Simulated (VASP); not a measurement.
# Sn3Bi (I4/mmm) in VASP: a series of runs

Sn3Bi is run at these levels: PBEsol; tasks: single point.

All numbers are computed with VASP 6.6.1; they aren't measurements. Logs are shortened: lines on timing, memory, paths and dates and some standing lists are left out, and cuts for length are marked.

## Step 1: The cell of the first run

It takes space group I4/mmm (No. 139, tetragonal). The conventional cell has a = 4.678 Å, b = 4.678 Å, c = 9.494 Å, α = 90.00°, β = 90.00°, γ = 90.00°. Sn (site symmetry 4/mmm) has 4 Bi at 3.31 Å and 8 Sn at 3.33 Å within 4.4 Å. Sn (site symmetry -4m2) has 8 Sn at 3.31 to 3.33 Å and 4 Bi at 3.33 Å within 4.4 Å. Bi (site symmetry 4/mmm) has 12 Sn at 3.31 to 3.33 Å within 4.4 Å.

## Step 2: Single point, PBEsol (25.98 Å³/atom)

INCAR

```
SYSTEM = Sn3Bi
PREC = Accurate ; ENCUT = 520
EDIFF = 1E-7 ; ISMEAR = 0
SIGMA = 0.1 ; LREAL = .False.
LASPH = .True. ; NELM = 60
ALGO = Fast ; ISIF = 2
LWAVE = .False. ; LCHARG = .False.
GGA = PS ; NBANDS = 36
```

KPOINTS

```
Automatic mesh
0
Gamma
  12 12 12
  0 0 0
```

POSCAR

```
Sn3Bi
1.0
   -2.3392310917      2.3392310917      4.7469372044
    2.3392310917     -2.3392310917      4.7469372044
    2.3392310917      2.3392310917     -4.7469372044
Sn Bi
3 1
Direct
    0.5000000000      0.5000000000      0.0000000000
    0.2500000000      0.7500000000      0.5000000000
    0.7500000000      0.2500000000      0.5000000000
    0.0000000000      0.0000000000      0.0000000000
```

Potentials or basis: VASP PAW PBE potentials, release 64 (Sn_d, Bi_d).

Started as:

```console
$ cat potpaw_PBE.64/Sn_d/POTCAR potpaw_PBE.64/Bi_d/POTCAR > POTCAR
$ mpirun -np 1 vasp_std > vasp.out
```

OUTCAR:

```text
SYSTEM = Sn3Bi
   PREC = Accurate
   ENCUT = 520
   EDIFF = 1E-7
   ISMEAR = 0
   LREAL = .False.
   LASPH = .True.
   NELM = 60
   ISIF = 2
   GGA = PS

 ion  position               nearest neighbor table
   1  0.500  0.500  0.000-   4 3.31   4 3.31   4 3.31   4 3.31   3 3.33   2 3.33   3 3.33   3 3.33
                             2 3.33   2 3.33   3 3.33   2 3.33
   2  0.250  0.750  0.500-   3 3.31   3 3.31   3 3.31   3 3.31   4 3.33   1 3.33   4 3.33   1 3.33
                             4 3.33   4 3.33   1 3.33   1 3.33
   3  0.750  0.250  0.500-   2 3.31   2 3.31   2 3.31   2 3.31   4 3.33   1 3.33   4 3.33   4 3.33
                             1 3.33   1 3.33   4 3.33   1 3.33
   4  0.000  0.000  0.000-   1 3.31   1 3.31   1 3.31   1 3.31   3 3.33   2 3.33   3 3.33   2 3.33
                             3 3.33   3 3.33   2 3.33   2 3.33

  LATTYP: Found a body centered tetragonal cell.
 ALAT       =     4.6784621834
 C/A-ratio  =     2.0292724482

  Lattice vectors:

 A1 = (  -2.3392310917,   2.3392310917,   4.7469372044)
 A2 = (   2.3392310917,  -2.3392310917,   4.7469372044)
 A3 = (   2.3392310917,   2.3392310917,  -4.7469372044)

Analysis of symmetry for initial positions (statically):
=====================================================================
 Subroutine PRICEL returns:
 Original cell was already a primitive cell.

 Routine SETGRP: Setting up the symmetry group for a
 body centered tetragonal supercell.

 Subroutine GETGRP returns: Found 16 space group operations
 (whereof 16 operations were pure point group operations)
 out of a pool of 16 trial point group operations.

The static configuration has the point symmetry D_4h.

Analysis of symmetry for dynamics (positions and initial velocities):
=====================================================================
 Subroutine PRICEL returns:
 Original cell was already a primitive cell.

 Routine SETGRP: Setting up the symmetry group for a
 body centered tetragonal supercell.

 Subroutine GETGRP returns: Found 16 space group operations
 (whereof 16 operations were pure point group operations)
 out of a pool of 16 trial point group operations.

The dynamic configuration has the point symmetry D_4h.

 Subroutine INISYM returns: Found 16 space group operations
 (whereof 16 operations are pure point group operations),
 and found     1 'primitive' translations

----------------------------------------------------------------------------------------

                                     Primitive cell

  volume of cell :     103.9010

  direct lattice vectors                    reciprocal lattice vectors
    -2.339231092  2.339231092  4.746937204     0.000000000  0.213745449  0.105331075
     2.339231092 -2.339231092  4.746937204     0.213745449  0.000000000  0.105331075
     2.339231092  2.339231092 -4.746937204     0.213745449  0.213745449  0.000000000

  length of vectors
     5.785967250  5.785967250  5.785967250     0.238289220  0.238289220  0.302281713

  position of ions in fractional coordinates (direct lattice)
     0.500000000  0.500000000  0.000000000
     0.250000000  0.750000000  0.500000000
     0.750000000  0.250000000  0.500000000
     0.000000000  0.000000000  0.000000000

  ion indices of the primitive-cell ions
   primitive index   ion index
                 1           1
                 2           2
                 3           3
                 4           4

----------------------------------------------------------------------------------------

 KPOINTS: Automatic mesh

Automatic generation of k-mesh.
 Grid dimensions read from file:
 generate k-points for:   12   12   12

 Generating k-lattice:

  Cartesian coordinates                     Fractional coordinates (reciprocal lattice)
     0.000000000  0.017812121  0.008777590     0.083333333  0.000000000  0.000000000
     0.017812121  0.000000000  0.008777590     0.000000000  0.083333333  0.000000000
     0.017812121  0.017812121  0.000000000     0.000000000  0.000000000  0.083333333

  Length of vectors
     0.019857435  0.019857435  0.025190143

  Shift w.r.t. Gamma in fractional coordinates (k-lattice)
     0.000000000  0.000000000  0.000000000

 Subroutine IBZKPT returns following result:
 ===========================================

 Found    163 irreducible k-points:

 Following reciprocal coordinates:
            Coordinates               Weight
  0.000000  0.000000  0.000000      1.000000
  0.083333 -0.000000  0.000000      8.000000
  0.166667 -0.000000  0.000000      8.000000
  0.250000  0.000000 -0.000000      8.000000
  0.333333  0.000000  0.000000      8.000000
  0.416667 -0.000000  0.000000      8.000000
[... 16 lines left out ...]
  0.500000  0.166667  0.000000     16.000000
 -0.416667  0.166667  0.000000     16.000000
 [... further k-points ...]
   k-points           NKPTS =    163   k-points in BZ     NKDIM =    163   number of bands    NBANDS=     36
   number of dos      NEDOS =    301   number of ions     NIONS =      4
   total plane-waves  NPLWV = 110592
   dimension x,y,z NGX =    48 NGY =   48 NGZ =   48
   dimension x,y,z NGXF=    96 NGYF=   96 NGZF=   96
   ions per type =               3   1
   NGX,Y,Z   is equivalent  to a cutoff of  13.79, 13.79, 13.79 a.u.
   NGXF,Y,Z  is equivalent  to a cutoff of  27.58, 27.58, 27.58 a.u.
 SYSTEM =  Sn3Bi
   PREC   = accura    normal or accurate (medium, high low for compatibility)
   ISTART =      0    job   : 0-new  1-cont  2-samecut
   ICHARG =      2    charge: 1-file 2-atom 10-const
   ISPIN  =      1    spin polarized calculation?
   LNONCOLLINEAR =      F non collinear calculations
   LSORBIT =      F    spin-orbit coupling
   LASPH  =      T    aspherical Exc in radial PAW
   ENCUT  =  520.0 eV  38.22 Ry    6.18 a.u.  10.76 10.76 10.76*2*pi/ulx,y,z
   NELM   =     60;   NELMIN=  2; NELMDL= -5     # of ELM steps
   EDIFF  = 0.1E-06   stopping-criterion for ELM
   LREAL  =      F    real-space projection
   EDIFFG = 0.1E-05   stopping-criterion for IOM
   NSW    =      0    number of steps for IOM
   IBRION =     -1    ionic relax: 0-MD 1-quasi-New 2-CG
   NFREE  =      0    steps in history (QN), initial steepest desc. (CG)
   ISIF   =      2    stress and relaxation
   ISYM   =      2    0-nonsym 1-usesym 2-fastsym
   POTIM  = 0.5000    time-step for ionic-motion
   TEBEG  =    0.0;   TEEND  =   0.0 temperature during run
   PSTRESS=    0.0 pullay stress
   NELECT =      57.0000    total number of electrons
   NUPDOWN=      -1.0000    fix difference up-down
   EMIN   =  10.00;   EMAX   =-10.00  energy-range for DOS
   EFERMI =   0.00;   METHOD = LEGACY
   ISMEAR =     0;   SIGMA  =   0.10  broadening in eV -4-tet -1-fermi 0-gaus
   EFERMI_NEDOS =   21; number of points for ismear=-14 and -15
   IALGO  =     68    algorithm
   IMIX   =      4    mixing-type and parameters
     AMIX     =   0.40;   BMIX     =  1.00
     AMIX_MAG =   1.60;   BMIX_MAG =  1.00
  volume/ion in A,a.u.               =      25.98       175.29
  Fermi-wavevector in a.u.,A,eV,Ry     =   1.340170  2.532554 24.436818  1.796055
  Thomas-Fermi vector in A             =   2.468504
   LORBIT       =      0    0 simple, 1 ext, 2 COOP (PROOUT), +10 PAW based schemes
   GGA     = PS    functional components
   LHFCALC =     F    Hartree Fock is set to
   AEXX    =    0.0000 exact exchange contribution
   IVDW    =     0    specifies the selected vdW correction
   LEPSILON=     F    determine dielectric tensor
   LRPA    =     F    only Hartree local field effects (RPA)
 non-spin polarized calculation
 RMM-DIIS sequential band-by-band and
 Gauss-broadening in eV      SIGMA  =   0.10
  energy-cutoff  :      520.00
  volume of cell :      103.90
 maximum number of plane-waves:      2825
 NGX is ok and might be reduce to    48
   NGX = 21   NGY = 21   NGZ = 21

 number of electron      56.9999995 magnetization

 Free energy of the ion-electron system (eV)
  ---------------------------------------------------
  ext. energy  EPLUGINS =         0.00000000
  ---------------------------------------------------
  free energy    TOTEN  =       -16.81851910 eV

  energy without entropy =      -16.80902950  energy(sigma->0) =      -16.81377430

 E-fermi :   9.0191     XC(G=0): -10.8714

 val. band max:        9.0060428747   @ k =  -0.3333  -0.4167   0.3333
 cond. band min:       9.0195991275   @ k =  -0.1667   0.5000   0.1667
 fundamental gap:      0.0135562528
 Fermi energy:         9.0190735489

 k-point     1 :       0.0000    0.0000    0.0000
  band No.  band energies     occupation
      1     -13.9726      2.00000
      2     -13.9630      2.00000
      3     -13.9630      2.00000
      4     -13.9613      2.00000
      5     -13.9601      2.00000
      6     -12.6025      2.00000
[... 28 lines left out ...]
     35      14.8428      0.00000
     36      16.5928      0.00000

 k-point     2 :       0.0833   -0.0000    0.0000
  band No.  band energies     occupation
      1     -13.9718      2.00000
      2     -13.9631      2.00000
      3     -13.9631      2.00000
      4     -13.9609      2.00000
      5     -13.9597      2.00000
      6     -12.5983      2.00000
[... 28 lines left out ...]
     35      15.2084      0.00000
     36      16.0804      0.00000

 k-point     3 :       0.1667   -0.0000    0.0000
  band No.  band energies     occupation
      1     -13.9695      2.00000
      2     -13.9634      2.00000
      3     -13.9633      2.00000
      4     -13.9603      2.00000
      5     -13.9581      2.00000
      6     -12.5860      2.00000
[... 28 lines left out ...]
     35      15.3138      0.00000
     36      15.6624      0.00000
[... 742 lines left out ...]
 k-point    23 :       0.5000    0.1667    0.0000
  band No.  band energies     occupation
      1     -13.9649      2.00000
      2     -13.9640      2.00000
      3     -13.9618      2.00000
      4     -13.9575      2.00000
      5     -13.9507      2.00000
      6     -12.5468      2.00000
[... 28 lines left out ...]
     35      13.2021      0.00000
     36      14.2672      0.00000

 k-point    24 :      -0.4167    0.1667    0.0000
  band No.  band energies     occupation
      1     -13.9647      2.00000
      2     -13.9637      2.00000
      3     -13.9625      2.00000
      4     -13.9572      2.00000
      5     -13.9511      2.00000
      6     -12.5453      2.00000
[... 28 lines left out ...]
     35      13.4466      0.00000
     36      14.4517      0.00000

 [... further k-points ...]

------------------------ aborting loop because EDIFF is reached ----------------------------------------

  FORCE on cell =-STRESS in cart. coord.  units (eV):
  Direction    XX          YY          ZZ          XY          YZ          ZX
  --------------------------------------------------------------------------------------
  -------------------------------------------------------------------------------------
  Total        2.4978562      2.4978562      2.5076442      0.0000000      0.0000000      0.0000000
  in kB       38.5175165     38.5175165     38.6684507      0.0000000      0.0000000      0.0000000
  external PRESSURE =      38.5678279 kB  Pullay stress =       0.0000000 kB

 VOLUME and BASIS-vectors are now :
 -----------------------------------------------------------------------------
  energy-cutoff  :      520.00
  volume of cell :      103.90
      direct lattice vectors                 reciprocal lattice vectors
    -2.339231092  2.339231092  4.746937204     0.000000000  0.213745449  0.105331075
     2.339231092 -2.339231092  4.746937204     0.213745449  0.000000000  0.105331075
     2.339231092  2.339231092 -4.746937204     0.213745449  0.213745449  0.000000000

 POSITION                                       TOTAL-FORCE (eV/Angst)
 -----------------------------------------------------------------------------------
      0.00000      0.00000      4.74694        -0.000000      0.000000      0.000000
      2.33923      0.00000      2.37347        -0.000000     -0.000000     -0.000000
      0.00000      2.33923      2.37347         0.000000      0.000000     -0.000000
      0.00000      0.00000      0.00000        -0.000000      0.000000      0.000000
 -----------------------------------------------------------------------------------
    total drift:                                0.000000     -0.000000      0.000000

  FREE ENERGIE OF THE ION-ELECTRON SYSTEM (eV)
  ---------------------------------------------------
  free  energy   TOTEN  =       -16.8185191019 eV

  energy  without entropy=      -16.8090294953  energy(sigma->0) =      -16.81377430
```

Wall time 13 min (1 thread of AMD EPYC 9R45 (Zen 5), shared host); peak memory 0.65 GiB.

Results:

```yaml
Free_energy: -16.8185 eV
Pressure: 3.9 GPa
Band_gap_on_the_k_mesh: zero (an odd number of electrons rules out a gap without spin polarisation)
```

Caveat: the cell stands under pressure; the PAW data sets were made with another functional, which shifts forces and pressure a little; spin-orbit coupling is left out, which moves the levels of the heavy elements.

## Step 3: Single point, PBEsol (26.80 Å³/atom)

This run uses another cell than the first one, of 26.80 Å³/atom.

INCAR

```
SYSTEM = Sn3Bi
ALGO     = Fast           ! electronic algorithm
EDIFF    = 1E-6           ! SCF threshold, eV
ENCUT    = 520            ! plane-wave cutoff, eV
GGA      = PS             ! functional
ISIF     = 2              ! what is computed and relaxed
ISMEAR   = 0              ! smearing method
LASPH    = .True.         ! aspherical terms in the spheres
LCHARG   = .False.        ! write CHGCAR
LREAL    = .False.        ! projectors in reciprocal space
LWAVE    = .False.        ! write WAVECAR
NBANDS   = 36             ! bands
NELM     = 80             ! most SCF steps
PREC     = Accurate       ! precision mode
SIGMA    = 0.1            ! smearing width, eV
```

KPOINTS

```
k-points
0
Gamma
  12 12 12
  0 0 0
```

POSCAR

```
Sn3Bi
1.0
   -2.3638563865      2.3638563865      4.7969086366
    2.3638563865     -2.3638563865      4.7969086366
    2.3638563865      2.3638563865     -4.7969086366
Sn Bi
3 1
Direct
    0.5000000000      0.5000000000      0.0000000000
    0.2500000000      0.7500000000      0.5000000000
    0.7500000000      0.2500000000      0.5000000000
    0.0000000000      0.0000000000      0.0000000000
```

Potentials or basis: VASP PAW PBE potentials, release 64 (Sn_d, Bi_d).

Started as:

```console
$ cat potpaw_PBE.64/Sn_d/POTCAR potpaw_PBE.64/Bi_d/POTCAR > POTCAR
$ mpirun -np 1 vasp_std > vasp.out
```

OUTCAR:

```text
SYSTEM = Sn3Bi
   EDIFF = 1E-6
   ENCUT = 520
   GGA = PS
   ISIF = 2
   ISMEAR = 0
   LASPH = .True.
   LREAL = .False.
   NELM = 80
   PREC = Accurate

 ion  position               nearest neighbor table
   1  0.500  0.500  0.000-   4 3.34   4 3.34   4 3.34   4 3.34   3 3.37   2 3.37   3 3.37   3 3.37
                             2 3.37   2 3.37   3 3.37   2 3.37
   2  0.250  0.750  0.500-   3 3.34   3 3.34   3 3.34   3 3.34   4 3.37   1 3.37   4 3.37   1 3.37
                             4 3.37   4 3.37   1 3.37   1 3.37
   3  0.750  0.250  0.500-   2 3.34   2 3.34   2 3.34   2 3.34   4 3.37   1 3.37   4 3.37   4 3.37
                             1 3.37   1 3.37   4 3.37   1 3.37
   4  0.000  0.000  0.000-   1 3.34   1 3.34   1 3.34   1 3.34   3 3.37   2 3.37   3 3.37   2 3.37
                             3 3.37   3 3.37   2 3.37   2 3.37

  LATTYP: Found a body centered tetragonal cell.
 ALAT       =     4.7277127730
 C/A-ratio  =     2.0292724482

  Lattice vectors:

 A1 = (  -2.3638563865,   2.3638563865,   4.7969086366)
 A2 = (   2.3638563865,  -2.3638563865,   4.7969086366)
 A3 = (   2.3638563865,   2.3638563865,  -4.7969086366)

[... 179 lines left out ...]

 E-fermi :   8.6117     XC(G=0): -10.7195

 val. band max:        8.6085443015   @ k =  -0.1667   0.5000   0.0833
 cond. band min:       8.6126711749   @ k =  -0.2500   0.4167   0.2500
 fundamental gap:      0.0041268734
 Fermi energy:         8.6117039327

 k-point     1 :       0.0000    0.0000    0.0000
  band No.  band energies     occupation
      1     -14.3449      2.00000
      2     -14.3370      2.00000
      3     -14.3370      2.00000
      4     -14.3357      2.00000
      5     -14.3344      2.00000
      6     -12.9875      2.00000
[... 925 lines left out ...]
     35      12.9238      0.00000
     36      13.8544      0.00000

 [... further k-points ...]

------------------------ aborting loop because EDIFF is reached ----------------------------------------

  FORCE on cell =-STRESS in cart. coord.  units (eV):
  Direction    XX          YY          ZZ          XY          YZ          ZX
  --------------------------------------------------------------------------------------
  -------------------------------------------------------------------------------------
  Total        1.1715261      1.1715261      1.1902323      0.0000000     -0.0000000      0.0000000
  in kB       17.5064849     17.5064849     17.7860174      0.0000000     -0.0000000      0.0000000
  external PRESSURE =      17.5996624 kB  Pullay stress =       0.0000000 kB

 VOLUME and BASIS-vectors are now :
 -----------------------------------------------------------------------------
  energy-cutoff  :      520.00
  volume of cell :      107.22
      direct lattice vectors                 reciprocal lattice vectors
    -2.363856387  2.363856387  4.796908637     0.000000000  0.211518772  0.104233797
     2.363856387 -2.363856387  4.796908637     0.211518772  0.000000000  0.104233797
     2.363856387  2.363856387 -4.796908637     0.211518772  0.211518772  0.000000000

 POSITION                                       TOTAL-FORCE (eV/Angst)
 -----------------------------------------------------------------------------------
      0.00000      0.00000      4.79691         0.000000      0.000000     -0.000000
      2.36386      0.00000      2.39845        -0.000000     -0.000000      0.000000
      0.00000      2.36386      2.39845         0.000000      0.000000      0.000000
      0.00000      0.00000      0.00000         0.000000      0.000000     -0.000000
 -----------------------------------------------------------------------------------
    total drift:                                0.000000     -0.000000      0.000000

  FREE ENERGIE OF THE ION-ELECTRON SYSTEM (eV)
  ---------------------------------------------------
  free  energy   TOTEN  =       -16.8775197054 eV

  energy  without entropy=      -16.8685268336  energy(sigma->0) =      -16.87302327
```

stdout:

```text
POSCAR found type information on POSCAR SnBi
 POSCAR found :  2 types and       4 ions
 scaLAPACK will be used
 -----------------------------------------------------------------------------
|                                                                             |
|                                                                             |
|     You enforced a specific xc type in the INCAR file but a different       |
|     I HOPE YOU KNOW WHAT YOU ARE DOING!                                     |
|                                                                             |
 -----------------------------------------------------------------------------

 LDA part: xc-table for (Slater+PW92), standard interpolation
 POSCAR, INCAR and KPOINTS ok, starting setup
 FFT: planning ... GRIDC
 FFT: planning ... GRID_SOFT
 FFT: planning ... GRID
 WAVECAR not read
 entering main loop
WARNING in EDDRMM: call to ZHEGV failed, returncode =   8  4     33
```

Run time: 9.5 min. Hardware: 1 thread of AMD EPYC 9R45 (Zen 5), shared host; peak memory 0.66 GiB.

Results:

- Free energy: -16.8775 eV
- Pressure: 1.8 GPa
- Band gap on the k mesh: zero (an odd number of electrons rules out a gap without spin polarisation)

Caveat: the PAW data sets were made with another functional, which shifts forces and pressure a little; spin-orbit coupling is left out, which moves the levels of the heavy elements.
